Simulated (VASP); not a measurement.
# GaN with LDA: from relaxation to properties, part 4 of 8

How well does LDA reproduce what experiment finds for GaN? The cell is relaxed first, and properties follow on it. The start is a cell from a database of measured crystal structures.

VASP 6.6.1, plane waves and PAW; the level of theory is named at each step.

So far, gap on the k-mesh (eV): step 2 (full relaxation (LDA)) 2.11; step 6 (total and projected DOS (LDA)) 2.11. The relaxed cell has a = 3.157, c = 5.148 Å (conventional setting).

The database entry behind the starting cell differs from later determinations by our own check (about 0.3 % short, ideal inner coordinate), so it need not match the best structure at ambient conditions.

### 7. Vibrations at Γ (LDA)

Level of this step: LDA; plane waves and PAW (Ga_d, N) (VASP).

Zone-centre modes test whether the atoms sit at a minimum within this cell. IBRION = 8 takes the force constants from linear response, which needs tightly converged orbitals.

File INCAR:

```
SYSTEM = GaN
PREC = Accurate
ENCUT = 520
EDIFF = 1E-08
NELM = 100
ISMEAR = 0
SIGMA = 0.05
LREAL = .FALSE.
ALGO = Normal
GGA = CA
NBANDS = 24
LORBIT = 11
LWAVE = .FALSE.
LCHARG = .FALSE.
KPAR = 4
IBRION = 8
LEPSILON = .TRUE.
ISIF = 2
```

File POSCAR:

```
GaN
1.0
    3.1572096375      0.0000000000      0.0000000000
   -1.5786048187      2.7342237511      0.0000000000
    0.0000000000      0.0000000000      5.1484463603
Ga N
2 2
Direct
    0.3333333333      0.6666666667      0.9993965707
    0.6666666667      0.3333333333      0.4993965707
    0.3333333333      0.6666666667      0.3756034293
    0.6666666667      0.3333333333      0.8756034293
```

File KPOINTS:

```
Automatic mesh
0
Gamma
16 16 9
0 0 0
```

The projector-augmented-wave data sets are Ga_d and N (LDA family, release 64).

Run with:

```
$ mpirun -np 4 vasp_std
```

What it wrote:

```text
[... set-up lines as in an earlier step ...]
 entering main loop
       N       E                     dE             d eps       ncg     rms          rms(c)
DAV:   1     0.271335141803E+03    0.27134E+03   -0.18176E+04  7728   0.282E+03
DAV:   2     0.205353318932E+00   -0.27113E+03   -0.25873E+03  8032   0.517E+02
DAV:   3    -0.311651311323E+02   -0.31370E+02   -0.31131E+02  8520   0.142E+02
DAV:   4    -0.320429938847E+02   -0.87786E+00   -0.87628E+00  8920   0.266E+01
DAV:   5    -0.320593018113E+02   -0.16308E-01   -0.16304E-01  8592   0.331E+00    0.108E+01
DAV:   6    -0.279346980821E+02    0.41246E+01   -0.12840E+01 12424   0.549E+01    0.315E+00
DAV:   7    -0.279714645562E+02   -0.36766E-01   -0.13778E+00  7944   0.900E+00    0.259E+00
DAV:   8    -0.279335361760E+02    0.37928E-01   -0.28241E-01 12168   0.619E+00    0.113E+00
DAV:   9    -0.279103016580E+02    0.23235E-01   -0.85534E-02 12200   0.465E+00    0.327E-01
DAV:  10    -0.279110922702E+02   -0.79061E-03   -0.55521E-03  7944   0.599E-01    0.132E-01
DAV:  11    -0.279108343641E+02    0.25791E-03   -0.14019E-03 11544   0.683E-01    0.447E-02
DAV:  12    -0.279108501004E+02   -0.15736E-04   -0.14935E-04  7672   0.805E-02    0.576E-02
DAV:  13    -0.279108553337E+02   -0.52332E-05   -0.37767E-06 10952   0.144E-02    0.657E-02
DAV:  14    -0.279108431734E+02    0.12160E-04   -0.77550E-06 11352   0.398E-02    0.448E-02
DAV:  15    -0.279108394738E+02    0.36996E-05   -0.29309E-06 11424   0.147E-02    0.357E-02
DAV:  16    -0.279108359058E+02    0.35680E-05   -0.29093E-06 12032   0.161E-02    0.234E-02
DAV:  17    -0.279108334845E+02    0.24213E-05   -0.40692E-06 12520   0.218E-02    0.969E-03
DAV:  18    -0.279108331618E+02    0.32268E-06   -0.15152E-06 11352   0.104E-02    0.179E-03
DAV:  19    -0.279108331600E+02    0.18808E-08   -0.11554E-07  9848   0.262E-03    0.591E-04
DAV:  20    -0.279108331618E+02   -0.18672E-08   -0.20211E-08  5576   0.150E-03
   1 F= -.27910833E+02 E0= -.27910833E+02  d E =-.742718E-13
 Linear response reoptimize wavefunctions to high precision
DAV:   1    -0.279108331655E+02   -0.37180E-08   -0.12119E-08  8744   0.806E-04
DAV:   2    -0.279108331656E+02   -0.10004E-10   -0.12941E-10  3840   0.882E-05
 Linear response G [H, r] |phi>, progress :
  Direction:   1
       N       E                     dE             d eps       ncg     rms
RMM:   1    -0.904603143040E+02   -0.90460E+02    0.10074E+02  8625   0.348E+02
RMM:   2    -0.853695451028E+02    0.50908E+01   -0.25352E+02 12952   0.855E+01
RMM:   3    -0.890073335997E+02   -0.36378E+01   -0.22088E+01 14656   0.285E+01
RMM:   4    -0.891401807548E+02   -0.13285E+00   -0.17602E+00 15011   0.665E+00
RMM:   5    -0.891593343482E+02   -0.19154E-01   -0.18503E-01 15107   0.183E+00
RMM:   6    -0.891570773501E+02    0.22570E-02   -0.79193E-03 15223   0.640E-01
RMM:   7    -0.891594746639E+02   -0.23973E-02   -0.93088E-03 15409   0.227E-01
RMM:   8    -0.891586653904E+02    0.80927E-03    0.22020E-03 15441   0.892E-02
RMM:   9    -0.891590497128E+02   -0.38432E-03   -0.10506E-03 15785   0.356E-02
RMM:  10    -0.891589035018E+02    0.14621E-03    0.51222E-04 15448   0.148E-02
RMM:  11    -0.891589707583E+02   -0.67257E-04   -0.13867E-04 15376   0.652E-03
RMM:  12    -0.891589489065E+02    0.21852E-04    0.83418E-05 14687   0.325E-03
RMM:  13    -0.891589590448E+02   -0.10138E-04   -0.17037E-05 13947   0.179E-03
RMM:  14    -0.891589584844E+02    0.56045E-06   -0.10793E-05 12142   0.125E-03
RMM:  15    -0.891589590130E+02   -0.52860E-06   -0.13711E-05 10544   0.995E-04
RMM:  16    -0.891589578166E+02    0.11963E-05   -0.26409E-05  9492   0.923E-04
RMM:  17    -0.891589580942E+02   -0.27758E-06   -0.23177E-05  8374   0.872E-04
RMM:  18    -0.891589570874E+02    0.10068E-05    0.34238E-05  7564   0.860E-04
RMM:  19    -0.891589587158E+02   -0.16284E-05   -0.34187E-05  7024   0.855E-04
 Linear response G [H, r] |phi>, progress :
  Direction:   2
       N       E                     dE             d eps       ncg     rms
RMM:   1    -0.883147930744E+02   -0.88315E+02    0.18834E+01  8745   0.339E+02
RMM:   2    -0.938442273312E+02   -0.55294E+01   -0.21441E+02 13120   0.836E+01
RMM:   3    -0.991566723120E+02   -0.53124E+01   -0.20422E+01 14657   0.278E+01
RMM:   4    -0.993672827373E+02   -0.21061E+00   -0.16316E+00 14823   0.645E+00
RMM:   5    -0.993873357278E+02   -0.20053E-01   -0.16859E-01 15126   0.180E+00
RMM:   6    -0.993887684179E+02   -0.14327E-02   -0.16784E-02 15112   0.631E-01
RMM:   7    -0.993901486103E+02   -0.13802E-02   -0.59700E-03 15350   0.219E-01
RMM:   8    -0.993899267103E+02    0.22190E-03   -0.44514E-05 15358   0.859E-02
RMM:   9    -0.993900372884E+02   -0.11058E-03   -0.48205E-04 15779   0.342E-02
RMM:  10    -0.993900068867E+02    0.30402E-04   -0.61307E-05 15285   0.139E-02
RMM:  11    -0.993900067344E+02    0.15225E-06   -0.36236E-05 15163   0.607E-03
RMM:  12    -0.993900019884E+02    0.47460E-05    0.15299E-05 14515   0.296E-03
RMM:  13    -0.993900034592E+02   -0.14708E-05    0.18485E-06 13628   0.164E-03
RMM:  14    -0.993900028672E+02    0.59197E-06    0.87497E-06 11756   0.113E-03
RMM:  15    -0.993900029946E+02   -0.12738E-06    0.20540E-05 10276   0.916E-04
RMM:  16    -0.993900029834E+02    0.11215E-07    0.23518E-05  9104   0.831E-04
RMM:  17    -0.993900032164E+02   -0.23303E-06    0.32068E-05  8022   0.787E-04
RMM:  18    -0.993900032907E+02   -0.74255E-07   -0.89660E-06  7335   0.783E-04
RMM:  19    -0.993900031119E+02    0.17873E-06    0.23667E-05  6965   0.771E-04
 Linear response G [H, r] |phi>, progress :
  Direction:   3
       N       E                     dE             d eps       ncg     rms
 LRF_COMMUTATOR internal error: the vector H(1)-e(1) S(1) |phi(0)> is not orthog
 onal to |phi(0)> (1.229364621398721E-004,-1.146652217620669E-014)
 LRF_COMMUTATOR internal error: the vector H(1)-e(1) S(1) |phi(0)> is not orthog
 onal to |phi(0)> (1.262090985048592E-004,1.207367539279858E-015)
 LRF_COMMUTATOR internal error: the vector H(1)-e(1) S(1) |phi(0)> is not orthog
 onal to |phi(0)> (1.136218308954440E-004,6.297046217795810E-015)
 LRF_COMMUTATOR internal error: the vector H(1)-e(1) S(1) |phi(0)> is not orthog
 onal to |phi(0)> (-1.415708785354672E-004,1.081773559619137E-014)
 LRF_COMMUTATOR internal error: the vector H(1)-e(1) S(1) |phi(0)> is not orthog
 onal to |phi(0)> (-1.472093320471698E-004,-9.304362835749203E-014)
 LRF_COMMUTATOR internal error: the vector H(1)-e(1) S(1) |phi(0)> is not orthog
 onal to |phi(0)> (-1.449685305214554E-004,1.643130076445232E-014)
 LRF_COMMUTATOR internal error: the vector H(1)-e(1) S(1) |phi(0)> is not orthog
 onal to |phi(0)> (-1.480072625819617E-004,-7.719519468096792E-014)
[...]
RMM:   3    -0.597460212327E+00    0.60913E-03   -0.26973E-02 13790   0.840E-01    0.673E-01
RMM:   4    -0.613752036952E+00   -0.16292E-01   -0.11312E-02 14125   0.733E-01    0.466E-02
RMM:   5    -0.614439482091E+00   -0.68745E-03   -0.95708E-04 14391   0.191E-01    0.370E-02
RMM:   6    -0.614682839998E+00   -0.24336E-03   -0.10478E-04 13758   0.514E-02    0.106E-02
RMM:   7    -0.615064814480E+00   -0.38197E-03   -0.21945E-05 14168   0.211E-02    0.235E-03
RMM:   8    -0.615045886598E+00    0.18928E-04   -0.71266E-06 14786   0.633E-03    0.701E-04
RMM:   9    -0.615054431709E+00   -0.85451E-05   -0.28829E-06 14228   0.223E-03    0.304E-04
RMM:  10    -0.615059161624E+00   -0.47299E-05   -0.86001E-07 14470   0.101E-03    0.144E-04
RMM:  11    -0.615054841966E+00    0.43197E-05   -0.16560E-07 14377   0.354E-04    0.321E-05
RMM:  12    -0.615054387630E+00    0.45434E-06   -0.59878E-08 11458   0.125E-04    0.530E-06
 change of polarisation eV/A/(eV/A) component  3 :    -0.137    -0.108     1.169
 dielectric tensor                  component  3 :    -0.557    -0.441     5.761
 Linear response DOF=           4
 Linear response progress:
  Degree of freedom:   1/  4
       N       E                     dE             d eps       ncg     rms          rms(c)
RMM:   1    -0.164531914371E+00   -0.16453E+00    0.26871E-01 74419   0.829E+00
RMM:   2    -0.161723017874E+00    0.28089E-02   -0.46454E-02105839   0.163E+00    0.571E-02
RMM:   3    -0.161928631814E+00   -0.20561E-03   -0.31529E-03110203   0.400E-01    0.346E-02
RMM:   4    -0.161591216980E+00    0.33741E-03   -0.25748E-04113820   0.127E-01    0.476E-03
RMM:   5    -0.161572134969E+00    0.19082E-04   -0.26749E-05117078   0.411E-02    0.230E-03
RMM:   6    -0.161561706194E+00    0.10429E-04   -0.42210E-06117563   0.156E-02    0.535E-04
RMM:   7    -0.161561508116E+00    0.19808E-06    0.48631E-07119937   0.643E-03    0.293E-04
RMM:   8    -0.161560825499E+00    0.68262E-06    0.47969E-07118790   0.284E-03    0.266E-05
RMM:   9    -0.161560860011E+00   -0.34513E-07    0.57345E-07120750   0.136E-03    0.184E-05
RMM:  10    -0.161560769482E+00    0.90530E-07    0.36187E-07119404   0.694E-04    0.599E-06
RMM:  11    -0.161560772494E+00   -0.30122E-08    0.47802E-07121129   0.380E-04    0.283E-06
RMM:  12    -0.161560676293E+00    0.96201E-07    0.27284E-07119506   0.218E-04    0.151E-06
RMM:  13    -0.161560713456E+00   -0.37163E-07    0.21250E-07119330   0.132E-04    0.117E-06
RMM:  14    -0.161560713677E+00   -0.22087E-09    0.12537E-07115916   0.822E-05    0.992E-07
RMM:  15    -0.161560849355E+00   -0.13568E-06    0.84839E-08 96345   0.528E-05    0.108E-06
RMM:  16    -0.161560785548E+00    0.63807E-07    0.34146E-08 72179   0.351E-05    0.119E-06
 first order change of Fermi-energy   0.45933E-02
 force on displaced ion       1 direction 1 : -13.974   0.000  -0.000
 Born effective charge ion    1 direction 1 :   2.580  -0.000   0.000
 Linear response progress:
  Degree of freedom:   2/  4
       N       E                     dE             d eps       ncg     rms          rms(c)
RMM:   1    -0.180475943947E+00   -0.18048E+00    0.28650E-01 15129   0.845E+00
RMM:   2    -0.174653997958E+00    0.58219E-02   -0.46783E-02 20973   0.166E+00    0.928E-02
RMM:   3    -0.174657558220E+00   -0.35603E-05   -0.29547E-03 22442   0.424E-01    0.433E-02
RMM:   4    -0.174338581628E+00    0.31898E-03   -0.31075E-04 22821   0.133E-01    0.222E-02
RMM:   5    -0.174147867005E+00    0.19071E-03   -0.10140E-04 22806   0.600E-02    0.472E-03
RMM:   6    -0.174146094260E+00    0.17727E-05   -0.12077E-05 22273   0.206E-02    0.265E-03
RMM:   7    -0.174154592559E+00   -0.84983E-05   -0.21353E-05 23597   0.750E-03    0.737E-04
RMM:   8    -0.174155922166E+00   -0.13296E-05   -0.77050E-06 22090   0.311E-03    0.121E-04
RMM:   9    -0.174155723114E+00    0.19905E-06   -0.38329E-06 24518   0.130E-03    0.537E-05
RMM:  10    -0.174155348995E+00    0.37412E-06   -0.12699E-06 22867   0.508E-04    0.177E-05
RMM:  11    -0.174155371573E+00   -0.22577E-07   -0.14218E-06 23661   0.252E-04    0.617E-06
RMM:  12    -0.174155251150E+00    0.12042E-06   -0.20287E-07 22822   0.130E-04    0.253E-06
RMM:  13    -0.174155320730E+00   -0.69581E-07   -0.52927E-07 24053   0.700E-05    0.118E-06
RMM:  14    -0.174155181223E+00    0.13951E-06    0.17817E-08 23018   0.393E-05    0.385E-07
RMM:  15    -0.174155040078E+00    0.14114E-06   -0.18060E-07 21292   0.235E-05    0.228E-07
RMM:  16    -0.174155240745E+00   -0.20067E-06   -0.28262E-09 16865   0.150E-05    0.971E-08
 first order change of Fermi-energy  -0.13143E+01
 force on displaced ion       1 direction 3 :  -0.000   0.000 -20.991
 Born effective charge ion    1 direction 3 :  -0.000   0.000   2.716
 Linear response progress:
  Degree of freedom:   3/  4
       N       E                     dE             d eps       ncg     rms          rms(c)
RMM:   1    -0.238278787132E+00   -0.23828E+00    0.80300E-02133556   0.347E+00
RMM:   2    -0.227560441048E+00    0.10718E-01   -0.14404E-02 93612   0.107E+00    0.140E-01
RMM:   3    -0.228829486625E+00   -0.12690E-02   -0.18823E-03108464   0.315E-01    0.703E-02
RMM:   4    -0.230116176377E+00   -0.12867E-02   -0.52806E-04105915   0.139E-01    0.162E-02
RMM:   5    -0.230106666302E+00    0.95101E-05   -0.19736E-05108479   0.316E-02    0.845E-03
RMM:   6    -0.230076244819E+00    0.30421E-04   -0.25527E-06108578   0.112E-02    0.108E-03
RMM:   7    -0.230080138389E+00   -0.38936E-05   -0.98036E-08111803   0.270E-03    0.765E-04
RMM:   8    -0.230079876234E+00    0.26216E-06   -0.14341E-08107797   0.870E-04    0.827E-05
RMM:   9    -0.230079715819E+00    0.16041E-06    0.69078E-09113995   0.265E-04    0.396E-05
RMM:  10    -0.230079430802E+00    0.28502E-06   -0.26238E-09112521   0.834E-05    0.313E-06
RMM:  11    -0.230079415229E+00    0.15572E-07   -0.22512E-09114953   0.313E-05    0.130E-06
RMM:  12    -0.230079289128E+00    0.12610E-06   -0.80944E-10112318   0.132E-05    0.483E-07
RMM:  13    -0.230079450373E+00   -0.16124E-06   -0.24000E-09 95832   0.682E-06    0.210E-07
RMM:  14    -0.230079357738E+00    0.92635E-07    0.41636E-10 74165   0.462E-06    0.481E-08
 first order change of Fermi-energy   0.15942E-01
 force on displaced ion       3 direction 1 : -14.140   0.001   0.000
 Born effective charge ion    3 direction 1 :  -2.580  -0.000  -0.000
 Linear response progress:
  Degree of freedom:   4/  4
       N       E                     dE             d eps       ncg     rms          rms(c)
RMM:   1    -0.251317180681E+00   -0.25132E+00    0.13357E-01 29376   0.345E+00
RMM:   2    -0.242943611802E+00    0.83736E-02   -0.15995E-02 18960   0.118E+00    0.142E-01
RMM:   3    -0.243614418374E+00   -0.67081E-03   -0.29977E-03 20126   0.425E-01    0.667E-02
RMM:   4    -0.244509676379E+00   -0.89526E-03   -0.61123E-04 21721   0.175E-01    0.185E-02
RMM:   5    -0.244637568513E+00   -0.12789E-03   -0.74527E-05 21418   0.469E-02    0.798E-03
RMM:   6    -0.244690024644E+00   -0.52456E-04   -0.84148E-06 22000   0.166E-02    0.186E-03
RMM:   7    -0.244690194517E+00   -0.16987E-06   -0.30954E-06 20574   0.671E-03    0.749E-04
RMM:   8    -0.244685646318E+00    0.45482E-05   -0.10572E-06 21927   0.231E-03    0.253E-04
RMM:   9    -0.244685382681E+00    0.26364E-06    0.26874E-07 21875   0.822E-04    0.741E-05
RMM:  10    -0.244685335676E+00    0.47005E-07   -0.13104E-07 23046   0.250E-04    0.137E-05
RMM:  11    -0.244685476287E+00   -0.14061E-06   -0.29030E-08 22993   0.762E-05    0.396E-06
RMM:  12    -0.244685497158E+00   -0.20871E-07   -0.13489E-08 22593   0.315E-05    0.167E-06
RMM:  13    -0.244685451412E+00    0.45746E-07   -0.49503E-09 21839   0.165E-05    0.612E-07
RMM:  14    -0.244685606211E+00   -0.15480E-06   -0.40873E-09 21562   0.823E-06    0.197E-07
RMM:  15    -0.244685537640E+00    0.68572E-07    0.27002E-10 16970   0.533E-06    0.804E-08
 first order change of Fermi-energy   0.13143E+01
 force on displaced ion       3 direction 3 :   0.000   0.000 -18.750
 Born effective charge ion    3 direction 3 :  -0.000   0.000  -2.716
 Born effective charges drift removed
 Linear response finished
```

Run time: 50 min. Hardware: 4 MPI ranks of AMD EPYC 7R43, shared host; peak memory 8.6 GiB.

(Continued in part 5 of 8.)

[Lines on the potential files, build, host, timing and source positions are cut from VASP's logs without a mark.]

[Logs are printed without paths, hosts, clocks, repeated set-up lines and the standing remarks that a program may print on its own settings, such as how far it seeks lower states.]

[Hosts, paths, dates, database ids (printed as entryN), source tags and the programs' standing remarks are cut or masked in the printed files.]

[A measured line is paired with the nearest computed mode of its activity, which favours agreement.]

[In band tables of VASP the shares of atoms and orbitals are scaled to a sum of 1 inside the atoms' spheres.]
